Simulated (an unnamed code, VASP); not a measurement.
# Cross-check of K2Te between VASP and the unnamed code

Aim: how closely do two programs agree when they are given the same cell, functional and k mesh? The cell is taken from a series of VASP runs on this material, whose earlier steps may have relaxed, scaled or displaced it; both programs get it as it stands.

Calculated with the unnamed code; plane waves, with VASP 6.6.1 beside it; elastic constants at LDA.

### 1. Set-up

Symmetry: Fm-3m, No. 225, cubic system. Conventional cell: a = 7.934 Å, b = 7.934 Å, c = 7.934 Å, α = 90.00°, β = 90.00°, γ = 90.00°. Nearest to Te lie 8 K at 3.44 Å. Nearest to K lie 4 Te at 3.44 Å. Farther neighbours and most contacts between anions are not listed.

### 2. The unnamed code: elastic constants, LDA

The unnamed code runs on its default PAW (the set named soft_2) files.

Elastic constants are differences of stresses under small strains, so they test the stress and the mesh.

File input.yaml:

```yaml
crystal:
  lattice:
    - [0.0, 3.9671937706, 3.9671937706]
    - [3.9671937706, 0.0, 3.9671937706]
    - [3.9671937706, 3.9671937706, 0.0]
  atoms:
    - { symbol: Te, position: [0.0, 0.0, 0.0] }
    - { symbol: K, position: [0.75, 0.75, 0.75] }
    - { symbol: K, position: [0.25, 0.25, 0.25] }
hamiltonian:
  xc: lda
  pseudopotentials: { kind: paw }
kpoints:
  mp_grid: { grid: [6, 6, 6] }
scf:
  occupations: { method: gaussian, width: 0.03 }
elastic:
  mode: relaxed_ion
  stencil: two_point
output:
  forces: true
  stress: true
```

Launch:

```
> dft run input.yaml --threads 4 --pin off --max-ram 9216MiB --backend cpu --events-out ev --progress --plain --runs-dir out
```

Numbers of over 12 decimals in the logs are rounded to 6 here.

Output:

```text
Engine: dft, aarch64-unknown-linux-gnu
Pseudopotentials: kind: paw
Pseudopotential: Te, paw, valence charge 16, recommended cutoff 420 eV (normal), Te.paw
Pseudopotential: K, paw, valence charge 9, recommended cutoff 420 eV (normal), K.paw
Functional definition: SPW92
  exchange = slater_x
  correlation = pw_c
Crystal: 3 atoms, lattice volume = 124.876 Å³
Basis set: ecut = 420 eV, 2421 PW (Γ)
Bands: 21, of which v1, the nominal top of the filled ones, is band 17 counted from 1 (16 counted from 0)
Symmetry: 48 space group operations
Space group: Fm-3m (ITA 225), of the structure as read, at distance tolerance 5.0e-5 Å
k-points: 16 of 216
Non-local potential: Te, projectors of the file, l = 0: 2, l = 1: 2, l = 2: 2, l = 3: 2
Non-local potential: K, projectors of the file, l = 0: 3, l = 1: 2, l = 2: 2
PAW form: soft (Blöchl's): semilocal exchange-correlation on the pseudo side does not see the compensation charge
PAW frozen core: Te, regenerated for the run's functional, and the local potential with it (the file was generated under x = pbe(κ = 0.804, μ = 0.219515), c = pbe(β = 0.066725))
PAW frozen core: K, regenerated for the run's functional, and the local potential with it (the file was generated under x = pbe(κ = 0.804, μ = 0.219515), c = pbe(β = 0.066725))
PAW one-centre angular grid: Te, 590 points (default); XC on 64 Gauss nodes
PAW one-centre angular grid: K, 110 points (default); XC on 64 Gauss nodes
Initial density: superposition of atomic densities (neutral atoms: chi_scale 0, normalization atom), corrected by the library's trained network
Initial wavefunctions: pseudopotential atomic-orbital guess
Functional: x = slater, c = lda
SCF iter   1: F=—  HF=-9822.834556 eV  |F-HF|=—  |Δ(HF+E_count)|=         —  Δρ=4.51e-3  dr2=1.22e-2  ethr=1.77e-3  ⟨swp⟩=6.8  Hψ=1844  notcnv=0
preconditioner: auto → none  [insulator: Δε(μ)=2.135 eV  Ē_g=13.294 eV  σ=0.030 eV  W_gap=1.00  n_scr=14 (ndim 8)  ℏωp=14.9 eV  f_vac=0.176  D(μ)=0.00/eV (n_scr^D=0)  ε∞_Penn≈2.2]
SCF iter   2: F=—  HF=-9822.830406 eV  |F-HF|=—  |Δ(HF+E_count)|=   4.15e-3  Δρ=2.17e-3  dr2=2.24e-3  ethr=3.59e-5  ⟨swp⟩=2.8  Hψ=689  notcnv=0
SCF iter   3: F=—  HF=-9822.830021 eV  |F-HF|=—  |Δ(HF+E_count)|=   3.85e-4  Δρ=2.41e-4  dr2=5.99e-5  ethr=6.59e-6  ⟨swp⟩=1.1  Hψ=351  notcnv=0
SCF iter   4: F=—  HF=-9822.830010 eV  |F-HF|=—  |Δ(HF+E_count)|=   1.14e-5  Δρ=3.50e-5  dr2=3.65e-6  ethr=1.76e-7  ⟨swp⟩=2.0  Hψ=526  notcnv=0
SCF iter   5: F=—  HF=-9822.830009 eV  |F-HF|=—  |Δ(HF+E_count)|=   5.57e-7  Δρ=1.79e-5  dr2=5.79e-7  ethr=1.07e-8  ⟨swp⟩=2.0  Hψ=400  notcnv=0
SCF iter   6: F=—  HF=-9822.830010 eV  |F-HF|=—  |Δ(HF+E_count)|=   6.84e-7  Δρ=6.26e-6  dr2=7.80e-8  ethr=1.70e-9  ⟨swp⟩=2.1  Hψ=426  notcnv=0
SCF iter   7: F=—  HF=-9822.830010 eV  |F-HF|=—  |Δ(HF+E_count)|=   2.22e-8  Δρ=1.50e-6  dr2=4.56e-9  ethr=2.29e-10  ⟨swp⟩=2.8  Hψ=566  notcnv=0
SCF iter   8: F=—  HF=-9822.830010 eV  |F-HF|=—  |Δ(HF+E_count)|=   1.28e-9  Δρ=2.11e-7  dr2=9.08e-11  ethr=1.34e-11  ⟨swp⟩=2.9  Hψ=566  notcnv=0
SCF iter   9: F=—  HF=-9822.830010 eV  |F-HF|=—  |Δ(HF+E_count)|=  3.82e-11  Δρ=1.18e-8  dr2=2.92e-13  ethr=2.67e-13 (applied; sched 1.00e-12)  ⟨swp⟩=2.0  Hψ=608  notcnv=0
SCF iter  10: F=-9822.830010 eV  HF=-9822.830010 eV  |F-HF|=0.00e0  |Δ(HF+E_count)|=  1.82e-12  Δρ=1.77e-9  dr2=5.40e-15  ethr=1.00e-12  ⟨swp⟩=5.0  Hψ=1131  notcnv=0
SCF 1 converged in 10 iterations: F = -9822.830010 eV  dr2 = 5.40e-15
  greatest PAW one-centre occupation: 0.999 electrons in one spin orbital (limit 2), on the Te atom at site 0 (counted from 0), in its partial waves of l = 2
Crystal: 3 atoms, lattice volume = 124.627 Å³
Symmetry: 16 space group operations
k-points: 30 of 216
Initial density: handed on by an earlier stage of this run
Initial wavefunctions: those handed on with the density
iter 1 solved again at ethr=4.74e-8 eV; its pass at ethr=3.10e-3 eV (dr2=1.61e-5 eV) is discarded
SCF iter   1: F=—  HF=-9822.830055 eV  |F-HF|=—  |Δ(HF+E_count)|=         —  Δρ=5.39e-5  dr2=4.69e-6  ethr=4.74e-8  ⟨swp⟩=3.3  Hψ=3953  notcnv=0
preconditioner: auto → none  [insulator: Δε(μ)=2.141 eV  Ē_g=13.333 eV  σ=0.030 eV  W_gap=1.00  n_scr=14 (ndim 8)  ℏωp=14.9 eV  f_vac=0.163  D(μ)=0.00/eV (n_scr^D=0)  ε∞_Penn≈2.2]
SCF iter   2: F=—  HF=-9822.830055 eV  |F-HF|=—  |Δ(HF+E_count)|=   2.01e-7  Δρ=2.21e-5  dr2=8.54e-7  ethr=1.38e-8  ⟨swp⟩=2.9  Hψ=1126  notcnv=0
SCF iter   3: F=—  HF=-9822.830054 eV  |F-HF|=—  |Δ(HF+E_count)|=   7.96e-7  Δρ=1.01e-5  dr2=1.51e-7  ethr=2.51e-9  ⟨swp⟩=2.0  Hψ=749  notcnv=0
SCF iter   4: F=—  HF=-9822.830054 eV  |F-HF|=—  |Δ(HF+E_count)|=   4.54e-8  Δρ=7.46e-7  dr2=6.18e-10  ethr=4.43e-10  ⟨swp⟩=2.0  Hψ=741  notcnv=0
SCF iter   5: F=—  HF=-9822.830054 eV  |F-HF|=—  |Δ(HF+E_count)|=  5.00e-10  Δρ=2.50e-7  dr2=4.16e-11  ethr=1.82e-12  ⟨swp⟩=2.0  Hψ=1020  notcnv=0
SCF iter   6: F=—  HF=-9822.830054 eV  |F-HF|=—  |Δ(HF+E_count)|=  3.27e-11  Δρ=1.58e-8  dr2=2.17e-13  ethr=1.22e-13 (applied; sched 1.00e-12)  ⟨swp⟩=2.1  Hψ=740  notcnv=0
SCF iter   7: F=-9822.830054 eV  HF=-9822.830054 eV  |F-HF|=3.64e-12  |Δ(HF+E_count)|=    0.00e0  Δρ=3.59e-9  dr2=6.58e-15  ethr=1.00e-12  ⟨swp⟩=4.9  Hψ=2189  notcnv=0
SCF 2 converged in 7 iterations: F = -9822.830054 eV  dr2 = 6.58e-15
[...]
SCF iter   6: F=—  HF=-9822.829989 eV  |F-HF|=—  |Δ(HF+E_count)|=  7.53e-10  Δρ=3.64e-7  dr2=3.01e-10  ethr=1.16e-11  ⟨swp⟩=2.0  Hψ=1426  notcnv=0
SCF iter   7: F=—  HF=-9822.829989 eV  |F-HF|=—  |Δ(HF+E_count)|=  8.00e-11  Δρ=1.26e-7  dr2=3.26e-11  ethr=8.85e-13 (applied; sched 1.00e-12)  ⟨swp⟩=2.4  Hψ=1779  notcnv=0
SCF iter   8: F=—  HF=-9822.829989 eV  |F-HF|=—  |Δ(HF+E_count)|=  1.46e-11  Δρ=2.20e-8  dr2=4.01e-13  ethr=9.59e-14 (applied; sched 1.00e-12)  ⟨swp⟩=2.2  Hψ=1414  notcnv=0
SCF iter   9: F=-9822.829989 eV  HF=-9822.829989 eV  |F-HF|=3.64e-12  |Δ(HF+E_count)|=    0.00e0  Δρ=3.18e-9  dr2=1.28e-14  ethr=1.00e-12  ⟨swp⟩=5.0  Hψ=3624  notcnv=0
SCF 4 converged in 9 iterations: F = -9822.829989 eV  dr2 = 1.28e-14
relax step   1: F+E_penalty+E_count = -9822.82998853 eV  Δ(F+E_penalty+E_count) = +0.000e0 eV  max|allowed force component| = 3.597e-3 eV/Å  Δτ_max = 0.0000 Å  (9 SCF iters, accepted)
[...]
relax step   2: F+E_penalty+E_count = -9822.82999316 eV  Δ(F+E_penalty+E_count) = -4.631e-6 eV  max|allowed force component| = 1.959e-3 eV/Å  Δτ_max = 0.0008 Å  (7 SCF iters, accepted)
[...]
relax step   3: F+E_penalty+E_count = -9822.82999511 eV  Δ(F+E_penalty+E_count) = -1.953e-6 eV  max|allowed force component| = 2.270e-8 eV/Å  Δτ_max = 0.0010 Å  (6 SCF iters, accepted)
[...]
relax step   1: F+E_penalty+E_count = -9822.82998853 eV  Δ(F+E_penalty+E_count) = +0.000e0 eV  max|allowed force component| = 3.597e-3 eV/Å  Δτ_max = 0.0000 Å  (9 SCF iters, accepted)
[...]
relax step   2: F+E_penalty+E_count = -9822.82999511 eV  Δ(F+E_penalty+E_count) = -6.584e-6 eV  max|allowed force component| = 1.951e-8 eV/Å  Δτ_max = 0.0018 Å  (8 SCF iters, accepted)
iter 1 solved again at ethr=1.00e-12 eV; its pass at ethr=3.10e-3 eV (dr2=2.96e-15 eV) is discarded
SCF iter   1: F=—  HF=-9822.829995 eV  |F-HF|=—  |Δ(HF+E_count)|=         —  Δρ=1.27e-9  dr2=3.92e-15  ethr=1.00e-12  ⟨swp⟩=1.0  Hψ=4811  notcnv=0
SCF iter   2: F=-9822.829995 eV  HF=-9822.829995 eV  |F-HF|=3.64e-12  |Δ(HF+E_count)|=  3.64e-12  Δρ=4.91e-10  dr2=3.99e-16  ethr=1.00e-12  ⟨swp⟩=5.0  Hψ=3852  notcnv=0
SCF 10 converged in 2 iterations: F = -9822.829995 eV  dr2 = 3.99e-16
SCF converged after 10 iterations
Free energy (F): -9822.830010 eV
Harris-Foulkes:  -9822.830010 eV  (|F-HF|=0.00e0)
Internal energy: -9822.830010 eV  (E = F + TS)
E sigma→0 (E₀):  -9822.830010 eV
Fermi energy:    3.889364 eV
--- Per-component energies (eV) ---
  E_band       = -533.392996
  E_kinetic    = 690.359124
  E_local      = -2999.735123  (includes V_loc(G=0)·N_el)
  E_nonlocal   = -273.105678
  E_hartree    = 1463.347832
  E_xc         = -390.241528
  E_vxc        = -432.544623  (∫ρ·V_xc dr)
  E_paw        = -5996.258534  (= ΣΔE_a)
  E_vpaw       = -445.062160  (= ΣTr[D̂ρ^β])
  E_aug_tail   = -0.000196  (compensation charges beyond the density's cutoff)
  E_ewald      = -2318.389568
  E_core_change = 1.193661  (= ΣΔE_core)
  E_smearing   = -0.000000  (= −TS)
  E_closure    = 0.000000  (closes the sum)
  Σ components = -9822.830010   (vs F -9822.830010, Δ=0.00e0)
--- Forces (eV/Å), atoms counted from 1 ---
  atom   1  Te    -0.00000000    -0.00000000    -0.00000000
  atom   2  K     -0.00000000     0.00000000     0.00000000
  atom   3  K     -0.00000000    -0.00000000     0.00000000
  max |Σ_I F_I| component: 1.85e-17 eV/Å
--- Stress (GPa, compression-positive) ---
       -0.054874      -0.000000       0.000000
        0.000000      -0.054874      -0.000000
        0.000000      -0.000000      -0.054874
  P = ⅓ Tr σ = -0.0549 GPa (-0.549 kbar)
--- Band table (eV; the first three rows and the last of 16) ---
  k-point 0: bands = [... 13 lower, -5.8741, 2.7188, 2.7188, 2.7188, 4.9582, 7.6874, 7.6874, 9.5329]
  k-point 1: bands = [... 13 lower, -5.8278, 2.4494, 2.7417, 2.7417, 5.5411, 7.6814, 7.6814, 9.1300]
  k-point 2: bands = [... 13 lower, -5.7369, 2.1219, 2.7872, 2.7872, 6.4590, 7.7282, 7.7282, 8.0636]
  k-point 15: bands = [... 13 lower, -5.6409, 2.1151, 2.5568, 2.7884, 6.0185, 7.4785, 8.3677, 8.7088]
--- Elastic constants: 2 strain directions × 2 members + reference (group order 48) ---
  dense FFT box of the reference and of every strained cell: 40×40×40
  strains applied: 11, 23; error gains: componentwise 1.00 (the most a stress slope's error grows in a printed constant), spectral 1.73 (1 for all six strains in a standard setting)
  C = ∂σ_k/∂η_j (tension-positive GPa; Voigt order 11 22 33 23 13 12):
        26.691     11.480     11.480     -0.000      0.000      0.000
        11.480     26.691     11.480      0.000     -0.000      0.000
        11.480     11.480     26.691      0.000      0.000     -0.000
        -0.000      0.000      0.000      7.366     -0.000     -0.000
        -0.000      0.000      0.000      0.000      7.366      0.000
        -0.000      0.000      0.000     -0.000     -0.000      7.366
  reference stress σ⁰ (GPa):      0.055      0.055      0.055      0.000     -0.000     -0.000
  C* (energy form; C + prestress term) asymmetry max|C*_kj − C*_jk| = 5.329e-15 GPa — a small one proves nothing (zero by symmetry where the batch's group is 432, −43m or m−3m); a large one is finite-difference/SCF noise where every solve meets its electron count
  moduli (Voigt/Reuss/Hill, GPa): K = 16.55/16.55/16.55   G = 7.46/7.46/7.46   E = 19.46   ν = 0.304
  mechanically stable: yes (min eigenvalue of sym C = 7.37 GPa)
  strain η (Voigt 11):  stress-route row diagonal C_11 = 26.69 GPa, energy-path curvature d²(F+E_count+ΔE)/dδ²/Ω₀ = 26.70 GPa
         δ    σ_11 (GPa)             F (eV)   n_scf  n_hpsi   n_pw
    -2.000e-3       0.0014       -9822.8300541       7   11110   2452   relax 0 steps, max|allowed force component| 5.55e-17 eV/Å
     2.000e-3       0.1081       -9822.8298790       5    9268   2464   relax 0 steps, max|allowed force component| 5.55e-17 eV/Å
  strain η (Voigt 23):  stress-route row diagonal C_44 = 7.37 GPa, energy-path curvature d²(F+E_count+ΔE)/dδ²/Ω₀ = 7.34 GPa
         δ    σ_23 (GPa)             F (eV)   n_scf  n_hpsi   n_pw
    -2.000e-3      -0.0147       -9822.8299951       2    9582   2458   relax 3 steps, max|allowed force component| 2.27e-8 eV/Å
     2.000e-3       0.0147       -9822.8299951       2    9559   2458   relax 2 steps, max|allowed force component| 1.95e-8 eV/Å
```

It took 22 s on 4 threads of Arm Neoverse N1, shared host; peak memory 0.46 GiB.

[end of part 1 of 2]

[Lines on the potential files, build, host, timing and source positions are cut from VASP's logs without a mark.]

[Logs are printed without paths, hosts, clocks, repeated set-up lines and the standing remarks that a program may print on its own settings, such as how far it seeks lower states.]

[Hosts, paths, dates, database ids (printed as entryN), source tags and the programs' standing remarks are cut or masked in the printed files.]
